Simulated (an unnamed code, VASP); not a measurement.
**BeSe: VASP beside the unnamed code**

Wanted: the spread between two codes on one cell, functional and k mesh. The cell is taken from a series of VASP runs on this material, whose earlier steps may have relaxed, scaled or displaced it; both programs get it as it stands.

Program: the unnamed code. Level of theory: plane waves, with VASP 6.6.1 beside it; single point at LDA, single point at LDA, spin-orbit coupling and band structure at LDA. Results are calculated unless marked as measured.

## Step 1: The structure

It takes space group F-43m (No. 216, cubic). The conventional cell has a = 5.070 Å, b = 5.070 Å, c = 5.070 Å, α = 90.00°, β = 90.00°, γ = 90.00°. Nearest to Be lie 4 Se at 2.20 Å. Se has 4 Be at 2.20 Å nearest. Farther neighbours and most contacts between anions are not listed.

Structure file:

```xyz
2
Lattice="0.0000 2.5350 2.5350 2.5350 0.0000 2.5350 2.5350 2.5350 0.0000" Properties=species:S:1:pos:R:3 pbc="T T T"
Be    0.0000    0.0000    0.0000
Se    1.2675    1.2675    1.2675
```

## Step 2: VASP: single point, LDA

A single point gives forces, pressure and levels at one fixed geometry, so differences don't come from the geometry; what else differs is listed under the comparison.

Lines of VASP's logs that name or quote its potential files are left out.

Contents of INCAR:

```
SYSTEM = BeSe
PREC = Accurate
ENCUT = 400
EDIFF = 1E-08
NELM = 100
ISMEAR = 0
SIGMA = 0.02
LREAL = .FALSE.
ALGO = Normal
GGA = CA
NBANDS = 10
LORBIT = 11
LWAVE = .FALSE.
LCHARG = .FALSE.
KPAR = 4
```

Contents of POSCAR:

```
BeSe
1.0
    0.0000000000      2.5350000000      2.5350000000
    2.5350000000      0.0000000000      2.5350000000
    2.5350000000      2.5350000000      0.0000000000
Be Se
1 1
Direct
    0.0000000000      0.0000000000      0.0000000000
    0.2500000000      0.2500000000      0.2500000000
```

Contents of KPOINTS:

```
Automatic mesh
0
Gamma
10 10 10
0 0 0
```

Contents of KPOINTS_OPT:

```
points round the band edges
26
Reciprocal
  0.0000000000   0.0000000000   0.0000000000 1
  0.5000000000   0.5000000000   0.0000000000 1
 -0.0000000000  -0.0032276622  -0.0032276622 1
  0.0000000000   0.0032276622   0.0032276622 1
 -0.0032276622   0.0000000000  -0.0032276622 1
  0.0032276622   0.0000000000   0.0032276622 1
 -0.0032276622  -0.0032276622   0.0000000000 1
  0.0032276622   0.0032276622   0.0000000000 1
 -0.0000000000  -0.0121037334  -0.0121037334 1
  0.0000000000   0.0121037334   0.0121037334 1
 -0.0121037334   0.0000000000  -0.0121037334 1
  0.0121037334   0.0000000000   0.0121037334 1
 -0.0121037334  -0.0121037334   0.0000000000 1
  0.0121037334   0.0121037334   0.0000000000 1
  0.5000000000   0.4967723378  -0.0032276622 1
  0.5000000000   0.5032276622   0.0032276622 1
  0.4967723378   0.5000000000  -0.0032276622 1
  0.5032276622   0.5000000000   0.0032276622 1
  0.4967723378   0.4967723378   0.0000000000 1
  0.5032276622   0.5032276622   0.0000000000 1
  0.5000000000   0.4878962666  -0.0121037334 1
  0.5000000000   0.5121037334   0.0121037334 1
  0.4878962666   0.5000000000  -0.0121037334 1
  0.5121037334   0.5000000000   0.0121037334 1
  0.4878962666   0.4878962666   0.0000000000 1
  0.5121037334   0.5121037334   0.0000000000 1
```

Potentials, in the order of the species: Be and Se (LDA family, release 64).

Launch:

```
$ mpirun -np 4 vasp_std
```

Numbers of over 12 decimals in the logs are rounded to 6 here.

The program printed:

```text
[banner, memory and clock lines left out]
running    4 mpi-ranks, on    1 nodes
 distrk:  each k-point on    1 cores,    4 groups
 distr:  one band on    1 cores,    1 groups

 POSCAR found type information on POSCAR BeSe
 POSCAR found :  2 types and       2 ions
 LDA part: xc-table for (Slater(with rela. corr.)+CA(PZ))
 , standard interpolation
 POSCAR, INCAR and KPOINTS ok, starting setup
 FFT: planning ... GRIDC
 FFT: planning ... GRID_SOFT
 FFT: planning ... GRID
 WAVECAR not read
 entering main loop
       N       E                     dE             d eps       ncg     rms          rms(c)
DAV:   1     0.164227300111E+02    0.16423E+02   -0.32709E+03   956   0.556E+02
DAV:   2    -0.942494881030E+01   -0.25848E+02   -0.24978E+02  1322   0.976E+01
DAV:   3    -0.102170335468E+02   -0.79208E+00   -0.79147E+00  1092   0.190E+01
DAV:   4    -0.102197801293E+02   -0.27466E-02   -0.27464E-02  1204   0.131E+00
DAV:   5    -0.102197876794E+02   -0.75501E-05   -0.75500E-05  1100   0.603E-02    0.374E+00
DAV:   6    -0.100712057437E+02    0.14858E+00   -0.83174E-02  1066   0.143E+00    0.225E+00
DAV:   7    -0.100084516308E+02    0.62754E-01   -0.13522E-01  1092   0.184E+00    0.259E-01
DAV:   8    -0.100085909226E+02   -0.13929E-03   -0.27855E-03  1062   0.350E-01    0.191E-02
DAV:   9    -0.100085914526E+02   -0.52999E-06   -0.22037E-05  1178   0.337E-02    0.188E-02
DAV:  10    -0.100085925668E+02   -0.11142E-05   -0.32380E-06  1102   0.903E-03    0.273E-03
DAV:  11    -0.100085926408E+02   -0.74008E-07   -0.65183E-07  1116   0.376E-03    0.317E-03
DAV:  12    -0.100085926257E+02    0.15132E-07   -0.45509E-08  1104   0.136E-03    0.247E-04
DAV:  13    -0.100085926270E+02   -0.13010E-08   -0.47717E-09   624   0.365E-04
   1 F= -.10008593E+02 E0= -.10008593E+02  d E =-.794112E-25
 Start KPOINTS_OPT (optional k-point list driver)
k-point batch [1-26\26]
       N       E                     dE             ncg
DAV:   1     0.919589790257E+03   -0.35060E+04      520
DAV:   2     0.201858085427E+03   -0.71773E+03      784
DAV:   3     0.182255971779E+03   -0.19602E+02      692
DAV:   4     0.182215090164E+03   -0.40882E-01      662
DAV:   5     0.182214998257E+03   -0.91907E-04      648
DAV:   6     0.182214997788E+03   -0.46855E-06      670
DAV:   7     0.182214997784E+03   -0.43700E-08      642
```

Parts of OUTCAR (step 2):

```text
ion  position               nearest neighbor table
   1  0.000  0.000  0.000-   2 2.20   2 2.20   2 2.20   2 2.20
   2  0.250  0.250  0.250-   1 2.20   1 2.20   1 2.20   1 2.20

  LATTYP: Found a face centered cubic cell.
 ALAT       =     5.0700000000

 Subroutine GETGRP returns: Found 24 space group operations
 (whereof 24 operations were pure point group operations)

The static configuration has the point symmetry T_d .

 Found     47 irreducible k-points:

   k-points           NKPTS =     47   k-points in BZ     NKDIM =     47   number of bands    NBANDS=     10

   dimension x,y,z NGX =    24 NGY =   24 NGZ =   24
   dimension x,y,z NGXF=    48 NGYF=   48 NGZF=   48

   ENCUT  =  400.0 eV  29.40 Ry    5.42 a.u.   5.85  5.85  5.85*2*pi/ulx,y,z

   NELECT =       8.0000    total number of electrons

 k-points in reciprocal lattice and weights: Automatic mesh
   0.00000000  0.00000000  0.00000000       0.001
   0.10000000  0.00000000  0.00000000       0.008
   0.20000000  0.00000000  0.00000000       0.008
   0.30000000  0.00000000  0.00000000       0.008
   0.40000000  0.00000000  0.00000000       0.008
   0.50000000  0.00000000  0.00000000       0.004
   0.10000000  0.10000000  0.00000000       0.006
   0.20000000  0.10000000  0.00000000       0.024
   0.30000000  0.10000000  0.00000000       0.024
[...]
-0.30000000  0.40000000  0.20000000       0.024
  -0.30000000  0.50000000  0.20000000       0.012

 average (electrostatic) potential at core
       1 -32.6878       2 -59.7991

 E-fermi :   3.8848

 k-point     1 :       0.0000    0.0000    0.0000
  band No.  band energies     occupation
      1     -10.3547      2.00000
      2       3.7470      2.00000
      3       3.7470      2.00000
      4       3.7470      2.00000
      5       8.2640      0.00000
      6       8.6794      0.00000
      7       8.6794      0.00000
      8       8.6794      0.00000
      9      15.8393      0.00000
    ...

 k-point     2 :       0.1000    0.0000    0.0000
  band No.  band energies     occupation
      1     -10.2494      2.00000
      2       2.7826      2.00000
      3       3.5941      2.00000
      4       3.5941      2.00000
      5       8.3410      0.00000
      6       8.9293      0.00000
      7       8.9293      0.00000
      8       9.5921      0.00000
      9      15.6221      0.00000
    ...

 k-point     3 :       0.2000    0.0000    0.0000
  band No.  band energies     occupation
      1      -9.9505      2.00000
      2       1.0332      2.00000
      3       3.2542      2.00000
      4       3.2542      2.00000
      5       8.3000      0.00000
      6       9.4278      0.00000
      7       9.4278      0.00000
      8      11.3994      0.00000
      9      14.9996      0.00000
    ...

  Total        0.1734095      0.1734095      0.1734095      0.0000000     -0.0000000     -0.0000000
  in kB        8.5274577      8.5274577      8.5274577      0.0000000     -0.0000000     -0.0000000
  external PRESSURE =       8.5274577 kB  Pullay stress =       0.0000000 kB

  energy-cutoff  :      400.00
  volume of cell :       32.58
      direct lattice vectors                 reciprocal lattice vectors
     0.000000000  2.535000000  2.535000000    -0.197238659  0.197238659  0.197238659
     2.535000000  0.000000000  2.535000000     0.197238659 -0.197238659  0.197238659
     2.535000000  2.535000000  0.000000000     0.197238659  0.197238659 -0.197238659

 POSITION                                       TOTAL-FORCE (eV/Angst)
 -----------------------------------------------------------------------------------
      0.00000      0.00000      0.00000        -0.000000     -0.000000     -0.000000
      1.26750      1.26750      1.26750         0.000000      0.000000      0.000000
 -----------------------------------------------------------------------------------
    total drift:                               -0.000000     -0.000000     -0.000000

  FREE ENERGIE OF THE ION-ELECTRON SYSTEM (eV)
  ---------------------------------------------------
  free  energy   TOTEN  =       -10.0085926270 eV

  energy  without entropy=      -10.0085926270  energy(sigma->0) =      -10.00859263

 total charge
# of ion       s       p       d       tot
------------------------------------------
    1        0.386   0.650   0.000   1.037
    2        1.428   2.548   0.035   4.010
--------------------------------------------------
tot          1.814   3.198   0.035   5.047

[... 3 further parts left out ...]
```

The run ends at a pressure of 0.85 GPa.

## Step 3: unnamed code: single point, LDA

The unnamed code runs on its default PAW (the set named soft_2) files.

The same cell, functional (in two slightly different forms), mesh and smearing now go to the unnamed code, which takes its cutoff from its data sets.

Contents of input.yaml:

```yaml
crystal:
  lattice:
    - [0.0, 2.535, 2.535]
    - [2.535, 0.0, 2.535]
    - [2.535, 2.535, 0.0]
  atoms:
    - { symbol: Be, position: [0.0, 0.0, 0.0] }
    - { symbol: Se, position: [0.25, 0.25, 0.25] }
hamiltonian:
  xc: lda
  pseudopotentials: { kind: paw }
kpoints:
  mp_grid: { grid: [10, 10, 10] }
scf:
  occupations: { method: gaussian, width: 0.02 }
  n_extra_bands: 4
output:
  forces: true
  stress: true
  eigenvalues: true
```

Launch:

```
$ dft run input.yaml --threads 2 --pin off --max-ram 4608MiB --backend cpu --events-out ev --progress --plain --runs-dir out
```

The program printed:

```text
scf.n_extra_bands = 4 over 9 filled bands (N_el = 18.0): the run solves 13 bands
Engine: dft, aarch64-unknown-linux-gnu
Pseudopotentials: kind: paw
Pseudopotential: Be, paw, valence charge 2, recommended cutoff 420 eV (normal), Be.paw
Pseudopotential: Se, paw, valence charge 16, recommended cutoff 420 eV (normal), Se.paw
Functional definition: SPW92
  exchange = slater_x
  correlation = pw_c
Crystal: 2 atoms, lattice volume = 32.581 Å³
Basis set: ecut = 420 eV, 609 PW (Γ)
Bands: 13, of which v1, the nominal top of the filled ones, is band 9 counted from 1 (8 counted from 0)
Symmetry: 24 space group operations
Space group: F-43m (ITA 216), of the structure as read, at distance tolerance 3.2e-5 Å
k-points: 47 of 1000 (time reversal used)
Non-local potential: Be, projectors of the file, l = 0: 2, l = 1: 2, l = 2: 1
Non-local potential: Se, projectors of the file, l = 0: 2, l = 1: 2, l = 2: 3, l = 3: 1
PAW form: soft (Blöchl's): semilocal exchange-correlation on the pseudo side does not see the compensation charge
PAW frozen core: Be, regenerated for the run's functional, and the local potential with it (the file was generated under x = pbe(κ = 0.804, μ = 0.219515), c = pbe(β = 0.066725))
PAW frozen core: Se, regenerated for the run's functional, and the local potential with it (the file was generated under x = pbe(κ = 0.804, μ = 0.219515), c = pbe(β = 0.066725))
PAW one-centre angular grid: Be, 110 points (default); XC on 64 Gauss nodes
PAW one-centre angular grid: Se, 590 points (default); XC on 64 Gauss nodes
Initial density: superposition of atomic densities (neutral atoms: chi_scale 0, normalization atom), corrected by the library's trained network
Initial wavefunctions: pseudopotential atomic-orbital guess
Functional: x = slater, c = lda
SCF iter   1: F=—  HF=-5473.137227 eV  |F-HF|=—  |Δ(HF+E_count)|=         —  Δρ=4.66e-3  dr2=3.93e-3  ethr=1.77e-3  ⟨swp⟩=6.1  Hψ=3772  notcnv=0
preconditioner: auto → none  [insulator: Δε(μ)=2.408 eV  Ē_g=12.350 eV  σ=0.020 eV  W_gap=1.00  n_scr=8 (ndim 8)  ℏωp=18.4 eV  f_vac=0.008  D(μ)=0.00/eV (n_scr^D=0)  ε∞_Penn≈3.2]
SCF iter   2: F=—  HF=-5473.136156 eV  |F-HF|=—  |Δ(HF+E_count)|=   1.07e-3  Δρ=1.77e-3  dr2=4.65e-4  ethr=2.18e-5  ⟨swp⟩=2.2  Hψ=1209  notcnv=0
SCF iter   3: F=—  HF=-5473.136074 eV  |F-HF|=—  |Δ(HF+E_count)|=   8.17e-5  Δρ=7.65e-4  dr2=8.61e-5  ethr=2.58e-6  ⟨swp⟩=2.0  Hψ=1206  notcnv=0
SCF iter   4: F=—  HF=-5473.136057 eV  |F-HF|=—  |Δ(HF+E_count)|=   1.77e-5  Δρ=1.49e-4  dr2=3.07e-6  ethr=4.78e-7  ⟨swp⟩=2.6  Hψ=1058  notcnv=0
iter 5 did not close the SCF: its close was put off for the readings that it lacked (scf_convergence_deferred on its scf_iter line)
SCF iter   5: F=-5473.136057 eV  HF=-5473.136057 eV  |F-HF|=6.83e-9  |Δ(HF+E_count)|=   2.40e-8  Δρ=6.80e-6  dr2=1.31e-8  ethr=1.70e-8  ⟨swp⟩=1.0  Hψ=611  notcnv=0
SCF iter   6: F=-5473.136057 eV  HF=-5473.136057 eV  |F-HF|=1.51e-10  |Δ(HF+E_count)|=   1.13e-9  Δρ=1.27e-6  dr2=2.64e-10  ethr=7.29e-11  ⟨swp⟩=1.6  Hψ=1940  notcnv=0
SCF 1 converged in 6 iterations: F = -5473.136057 eV  dr2 = 2.64e-10
  greatest PAW one-centre occupation: 1.000 electrons in one spin orbital (limit 2), on the Se atom at site 1 (counted from 0), in its partial waves of l = 2
SCF converged after 6 iterations
Free energy (F): -5473.136057 eV
Harris-Foulkes:  -5473.136057 eV  (|F-HF|=1.51e-10)
Internal energy: -5473.136057 eV  (E = F + TS)
E sigma→0 (E₀):  -5473.136057 eV
Fermi energy:    8.502446 eV
--- Per-component energies (eV) ---
  E_band       = -381.213345
  E_kinetic    = 141.276122
  E_local      = -2490.463865  (includes V_loc(G=0)·N_el)
  E_nonlocal   = -585.184320
  E_hartree    = 1230.216805
  E_xc         = -124.027104
  E_vxc        = -120.441127  (∫ρ·V_xc dr)
  E_paw        = -1881.486055  (= ΣΔE_a)
  E_vpaw       = 213.167171  (= ΣTr[D̂ρ^β])
  E_aug_tail   = -0.000595  (compensation charges beyond the density's cutoff)
  E_ewald      = -1765.714693
  E_core_change = 2.247649  (= ΣΔE_core)
  E_smearing   = -0.000000  (= −TS)
  E_closure    = 0.000000  (closes the sum)
  Σ components = -5473.136057   (vs F -5473.136057, Δ=0.00e0)
--- Forces (eV/Å), atoms counted from 1 ---
  atom   1  Be     0.00000000     0.00000000     0.00000000
  atom   2  Se    -0.00000000    -0.00000000     0.00000000
  max |Σ_I F_I| component: 2.88e-16 eV/Å
--- Stress (GPa, compression-positive) ---
        0.577387       0.000000      -0.000000
        0.000000       0.577387       0.000000
       -0.000000       0.000000       0.577387
  P = ⅓ Tr σ = 0.5774 GPa (5.774 kbar)
--- Band table (eV; the first three rows and the last of 47) ---
  k-point 0: bands = [... 5 lower, -6.8169, 7.3089, 7.3089, 7.3089, 11.7946, 12.2591, 12.2591, 12.2591]
  k-point 1: bands = [... 5 lower, -6.7122, 6.3444, 7.1565, 7.1565, 11.8944, 12.5085, 12.5085, 13.1501]
  k-point 2: bands = [... 5 lower, -6.4150, 4.5971, 6.8177, 6.8177, 11.8588, 13.0065, 13.0065, 14.9548]
  k-point 46: bands = [... 5 lower, -4.8477, 2.6014, 3.4457, 3.8319, 12.5312, 13.8624, 15.4124, 16.3760]
```

It took 1.7 s on 2 threads of Arm Neoverse N1, shared host; peak memory 0.28 GiB; 3 s of CPU time.

The run ends at a pressure of 0.58 GPa.

## Step 4: Comparison

Known differences besides the potentials themselves: the two LDA forms differ slightly; the data sets hold 18 valence electrons in the unnamed code (default PAW (the set named soft_2) files) and 8 in VASP; the cutoff is 420 eV in the unnamed code and 400 eV in VASP; VASP's log shows a relativistic correction to its local exchange, the unnamed code's none. Total energies have different zeros and are not compared.

Both answers:

```tsv
quantity	unnamed code	VASP	difference
pressure (GPa)	0.58	0.85	-0.28
gap on the k mesh (eV)	2.387	2.376	+0.011
```

A gap on the mesh is an upper bound, since the band edges may lie between its points.

## Step 5: Other set-ups

Further runs change the set-up of one program: the unnamed code's method, potentials or start, or VASP's data sets, cutoff or form of LDA. The table gives the unnamed code less VASP for each quantity, since a change that brings one quantity closer may part another.

```tsv
run	pressure (GPa)	gap on the k mesh (eV)
as above	-0.28	0.011
The unnamed code's all-electron LAPW method	-0.28	0.011
```

The further unnamed-code run took 12 s on 2 threads of Arm Neoverse N1, shared host.

## Step 6: VASP: single point, LDA, spin-orbit coupling

A single point gives forces, pressure and levels at one fixed geometry, so differences don't come from the geometry; what else differs is listed under the comparison.

INCAR: that of step 2 with these lines changed.

```diff
@@ -10,3 +10,8 @@
 GGA = CA
-NBANDS = 10
+LNONCOLLINEAR = .TRUE.
+MAGMOM = 0 0 0 0 0 0
+NBANDS = 20
+GGA_COMPAT = .FALSE.
+LASPH = .TRUE.
+LSORBIT = .TRUE.
 LORBIT = 11
```

POSCAR is that of step 2.

KPOINTS is that of step 2.

KPOINTS_OPT is that of step 2.

Launch:

```
$ mpirun -np 4 vasp_ncl
```

The program printed:

```text
[... set-up lines as in an earlier step ...]
 entering main loop
       N       E                     dE             d eps       ncg     rms          rms(c)
DAV:   1     0.205329654649E+02    0.20533E+02   -0.27180E+03  2920   0.554E+02
DAV:   2    -0.858437082384E+01   -0.29117E+02   -0.26888E+02  4068   0.115E+02
DAV:   3    -0.102279940791E+02   -0.16436E+01   -0.16318E+01  3600   0.264E+01
DAV:   4    -0.102375149835E+02   -0.95209E-02   -0.95190E-02  3572   0.230E+00
[...]
DAV:  11    -0.100260583549E+02   -0.25363E-05   -0.27179E-06  3320   0.105E-02    0.234E-03
DAV:  12    -0.100260583329E+02    0.21993E-07   -0.13786E-07  3492   0.287E-03    0.299E-03
DAV:  13    -0.100260583343E+02   -0.14121E-08   -0.24793E-08  3516   0.987E-04
   1 F= -.10026058E+02 E0= -.10026058E+02  d E =-.784288E-15  mag=    -0.0000     0.0000    -0.0000
 Start KPOINTS_OPT (optional k-point list driver)
k-point batch [1-26\26]
       N       E                     dE             ncg
DAV:   1     0.763576858177E+03   -0.29659E+04     1040
DAV:   2    -0.418631913204E+02   -0.80544E+03     1440
DAV:   3    -0.812801550157E+02   -0.39417E+02     1360
DAV:   4    -0.814624915171E+02   -0.18234E+00     1304
DAV:   5    -0.814634131627E+02   -0.92165E-03     1232
DAV:   6    -0.814634215136E+02   -0.83510E-05     1300
DAV:   7    -0.814634216155E+02   -0.10191E-06     1256
DAV:   8    -0.814634216168E+02   -0.12880E-08     1048
```

Hardware: 4 MPI ranks of Intel Xeon 6975P-C (Granite Rapids), shared host.

From OUTCAR (step 6):

```text
  Total        0.1767076      0.1767076      0.1767076      0.0000000     -0.0000000     -0.0000000
  in kB        8.6896450      8.6896450      8.6896450      0.0000000     -0.0000000     -0.0000000
  external PRESSURE =       8.6896450 kB  Pullay stress =       0.0000000 kB

 POSITION                                       TOTAL-FORCE (eV/Angst)
 -----------------------------------------------------------------------------------
      0.00000      0.00000      0.00000         0.000000      0.000000      0.000000
      1.26750      1.26750      1.26750        -0.000000     -0.000000     -0.000000
 -----------------------------------------------------------------------------------
    total drift:                               -0.000000     -0.000000     -0.000000

  FREE ENERGIE OF THE ION-ELECTRON SYSTEM (eV)
  ---------------------------------------------------
  free  energy   TOTEN  =       -10.0260583343 eV

  energy  without entropy=      -10.0260583343  energy(sigma->0) =      -10.02605833

 magnetization (x)
# of ion       s       p       d       tot
------------------------------------------
    1       -0.000   0.000   0.000   0.000
    2        0.000  -0.000   0.000   0.000
--------------------------------------------------
tot         -0.000   0.000   0.000   0.000

 magnetization (y)
# of ion       s       p       d       tot
------------------------------------------
    1        0.000  -0.000   0.000   0.000
    2        0.000   0.000  -0.000  -0.000
--------------------------------------------------
tot          0.000  -0.000  -0.000   0.000

 magnetization (z)
# of ion       s       p       d       tot
------------------------------------------
    1       -0.000   0.000   0.000  -0.000
    2        0.000  -0.000  -0.000  -0.000
--------------------------------------------------
tot         -0.000  -0.000  -0.000  -0.000

[... 1 part as in an earlier step ...]

[... 2 further parts left out ...]
[key lines of the parts left out:]
E-fermi :   3.9935
```

The run ends at a pressure of 0.87 GPa.

[end of part 1 of 2]

[Lines on the potential files, build, host, timing and source positions are cut from VASP's logs without a mark.]

[Logs are printed without paths, hosts, clocks, repeated set-up lines and the standing remarks that a program may print on its own settings, such as how far it seeks lower states.]

[Hosts, paths, dates, database ids (printed as entryN), source tags and the programs' standing remarks are cut or masked in the printed files.]
